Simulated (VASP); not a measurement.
# YPb3 (Pm-3m) in VASP: notebook, part 3 of 3

VASP 6.6.1.

## Step 6: Electric field gradients, PBEsol (29.17 Å³/atom)

This run uses another cell than the first one, of 29.17 Å³/atom.

File INCAR:

```
SYSTEM = YPb3
ALGO = Normal
EDIFF = 1E-8
ENCUT = 520
GGA = PS
ISIF = 2
ISMEAR = -1
LASPH = .TRUE.
LCHARG = .FALSE.
LEFG = .TRUE.
LREAL = .FALSE.
LWAVE = .FALSE.
NBANDS = 34
NELM = 100
PREC = Accurate
SIGMA = 0.08
```

File KPOINTS:

```
k-points
0
G
  8 8 8
  0 0 0
```

File POSCAR:

```
YPb3
1.0
    4.8864678046      0.0000000000      0.0000000000
    0.0000000000      4.8864678046      0.0000000000
    0.0000000000      0.0000000000      4.8864678046
Y Pb
1 3
Direct
    0.0000000000      0.0000000000      0.0000000000
    0.0000000000      0.5000000000      0.5000000000
    0.5000000000      0.0000000000      0.5000000000
    0.5000000000      0.5000000000      0.0000000000
```

Potentials or basis: VASP PAW PBE potentials, release 64 (Y_sv, Pb_d).

Command:

```console
$ cat potpaw_PBE.64/Y_sv/POTCAR potpaw_PBE.64/Pb_d/POTCAR > POTCAR
$ mpirun -np 1 vasp_std > vasp.out
```

OUTCAR:

```text
SYSTEM = YPb3
   EDIFF = 1E-8
   ENCUT = 520
   GGA = PS
   ISIF = 2
   ISMEAR = -1
   LASPH = .TRUE.
   LREAL = .FALSE.
   NELM = 100
   PREC = Accurate

 ion  position               nearest neighbor table
   1  0.000  0.000  0.000-   2 3.46   3 3.46   4 3.46   2 3.46   3 3.46   2 3.46   4 3.46   2 3.46
                             3 3.46   4 3.46   3 3.46   4 3.46
   2  0.000  0.500  0.500-   1 3.46   3 3.46   4 3.46   1 3.46   4 3.46   1 3.46   3 3.46   1 3.46
                             3 3.46   4 3.46   4 3.46   3 3.46
   3  0.500  0.000  0.500-   1 3.46   2 3.46   4 3.46   1 3.46   4 3.46   2 3.46   4 3.46   4 3.46
                             1 3.46   2 3.46   1 3.46   2 3.46
   4  0.500  0.500  0.000-   1 3.46   2 3.46   3 3.46   2 3.46   3 3.46   1 3.46   3 3.46   3 3.46
                             1 3.46   2 3.46   2 3.46   1 3.46

  LATTYP: Found a simple cubic cell.
 ALAT       =     4.8864678046

  Lattice vectors:

 A1 = (   4.8864678046,   0.0000000000,   0.0000000000)
 A2 = (   0.0000000000,   4.8864678046,   0.0000000000)
 A3 = (   0.0000000000,   0.0000000000,   4.8864678046)

Analysis of symmetry for initial positions (statically):
=====================================================================
 Subroutine PRICEL returns:
 Original cell was already a primitive cell.

 Routine SETGRP: Setting up the symmetry group for a
 simple cubic supercell.

 Subroutine GETGRP returns: Found 48 space group operations
 (whereof 48 operations were pure point group operations)
 out of a pool of 48 trial point group operations.

The static configuration has the point symmetry O_h .

Analysis of symmetry for dynamics (positions and initial velocities):
[... 1063 lines left out ...]
  --------------------------------------------------------------------------------------
  -------------------------------------------------------------------------------------
  Total       -1.8430589     -1.8430589     -1.8430589      0.0000000     -0.0000000     -0.0000000
  in kB      -25.3083986    -25.3083986    -25.3083986      0.0000000     -0.0000000     -0.0000000
  external PRESSURE =     -25.3083986 kB  Pullay stress =       0.0000000 kB

 VOLUME and BASIS-vectors are now :
 -----------------------------------------------------------------------------
  energy-cutoff  :      520.00
  volume of cell :      116.68
      direct lattice vectors                 reciprocal lattice vectors
     4.886467805  0.000000000  0.000000000     0.204646800  0.000000000  0.000000000
     0.000000000  4.886467805  0.000000000     0.000000000  0.204646800  0.000000000
     0.000000000  0.000000000  4.886467805     0.000000000  0.000000000  0.204646800

 POSITION                                       TOTAL-FORCE (eV/Angst)
 -----------------------------------------------------------------------------------
      0.00000      0.00000      0.00000         0.000000      0.000000      0.000000
      0.00000      2.44323      2.44323         0.000000      0.000000      0.000000
      2.44323      0.00000      2.44323         0.000000      0.000000      0.000000
      2.44323      2.44323      0.00000         0.000000      0.000000      0.000000
 -----------------------------------------------------------------------------------
    total drift:                                0.000000      0.000000      0.000000

  FREE ENERGIE OF THE ION-ELECTRON SYSTEM (eV)
  ---------------------------------------------------
  free  energy   TOTEN  =       -20.1626772736 eV

  energy  without entropy=      -20.1158788499  energy(sigma->0) =      -20.13927806

 Electric field gradients (V/A^2)
---------------------------------------------------------------------
 ion       V_xx      V_yy      V_zz      V_xy      V_xz      V_yz
---------------------------------------------------------------------
   1       0.000    -0.000     0.000     0.000     0.000     0.000
   2     304.869  -152.435  -152.435     0.000     0.000     0.000
   3    -152.435   304.869  -152.435     0.000    -0.000     0.000
   4    -152.435  -152.435   304.869    -0.000     0.000     0.000
---------------------------------------------------------------------

 Electric field gradients after diagonalization (V/A^2)
 (convention: |V_zz| > |V_xx| > |V_yy|)
----------------------------------------------------------------------
 ion       V_xx      V_yy      V_zz     asymmetry (V_yy - V_xx)/ V_zz
----------------------------------------------------------------------
   1       0.000    -0.000     0.000      -0.208
   2    -152.435  -152.435   304.869       0.000
   3    -152.435  -152.435   304.869       0.000
   4    -152.435  -152.435   304.869       0.000
----------------------------------------------------------------------

           NMR quadrupolar parameters

 Cq : quadrupolar parameter    Cq=e*Q*V_zz/h
 eta: asymmetry parameters     (V_yy - V_xx)/ V_zz
 Q  : nuclear electric quadrupole moment in mb (millibarn)
----------------------------------------------------------------------
 ion       Cq(MHz)       eta       Q (mb)
----------------------------------------------------------------------
   1       0.000      -0.208       1.000
   2       0.737       0.000       1.000
   3       0.737       0.000       1.000
   4       0.737       0.000       1.000
----------------------------------------------------------------------
```

stdout:

```text
POSCAR found type information on POSCAR Y Pb
 POSCAR found :  2 types and       4 ions
 scaLAPACK will be used
 -----------------------------------------------------------------------------
|                                                                             |
|                                                                             |
|     You enforced a specific xc type in the INCAR file but a different       |
|     I HOPE YOU KNOW WHAT YOU ARE DOING!                                     |
|                                                                             |
 -----------------------------------------------------------------------------

 LDA part: xc-table for (Slater+PW92), standard interpolation
 POSCAR, INCAR and KPOINTS ok, starting setup
 FFT: planning ... GRIDC
 FFT: planning ... GRID_SOFT
 FFT: planning ... GRID
 WAVECAR not read
 entering main loop
ion   1

ion   2

ion   3

ion   4
```

Wall time 1.7 min (1 thread of Intel Xeon Platinum 8488C (Sapphire Rapids), shared host); peak memory 0.29 GiB.

What came out:

```yaml
Free_energy: -20.1627 eV
Pressure: -2.5 GPa
Band_gap_on_the_k_mesh: zero (an odd number of electrons rules out a gap without spin polarisation)
Largest_electric_field_gradient_by_atom: Y +0.0; Pb +304.9 V/Å²
```

Levels at points of the mesh, in eV from the Fermi level:
```
           k point  band 22  band 23  band 24  band 25  band 26  band 27  band 28  band 29  band 30  band 31
(0.00, 0.00, 0.00)    -6.82    -2.72    -2.72    -2.72     1.32     1.32     1.36     1.36     1.36     1.42
(0.50, 0.00, 0.00)    -6.54    -2.30    -2.30    -1.58    -0.92    -0.04    -0.04     0.92     1.39     1.90
(0.50, 0.50, 0.00)    -8.61    -4.34    -1.20    -1.20    -1.09     0.18     0.18     0.41     1.49     1.59
(0.50, 0.50, 0.50)    -8.36    -4.43    -3.34    -3.34    -3.34     0.74     2.10     2.10     2.48     2.48
```

Electric field gradients, principal values (V/Å²):
| atom | least | middle | greatest (by size) |
| --- | --- | --- | --- |
| 1 Y | 0.000 | 0.000 | 0.000 |
| 2 Pb | -152.435 | -152.435 | 304.869 |
| 3 Pb | -152.435 | -152.435 | 304.869 |
| 4 Pb | -152.435 | -152.435 | 304.869 |

Caveat: without QUAD_EFG the Cq values of the log hold for a quadrupole moment of 1 mb, not for the nuclei; the PAW data sets were made with another functional, which shifts forces and pressure a little; spin-orbit coupling is left out, which moves the levels of the heavy elements.

## Step 7: Overview

```csv
cell,gap on the mesh (eV),pressure (GPa)
"a = 4.823 Å, 4 atoms",none,-0.6
"a = 4.839 Å, 4 atoms",none,-1.1
"a = 4.886 Å, 4 atoms",none,-2.5
```

Alike in all rows: task electric field gradients; level PBEsol; potentials or basis VASP PAW PBE potentials, release 64 (Y_sv, Pb_d); no spin polarisation; k mesh 8 × 8 × 8; cutoff (eV) 520; smearing fermi-dirac 0.08 eV.

Caveats: the PAW data sets were made with another functional, which shifts forces and pressure a little; spin-orbit coupling is left out, which moves the levels of the heavy elements.

Absolute energies hang on the potentials; compare differences alone.
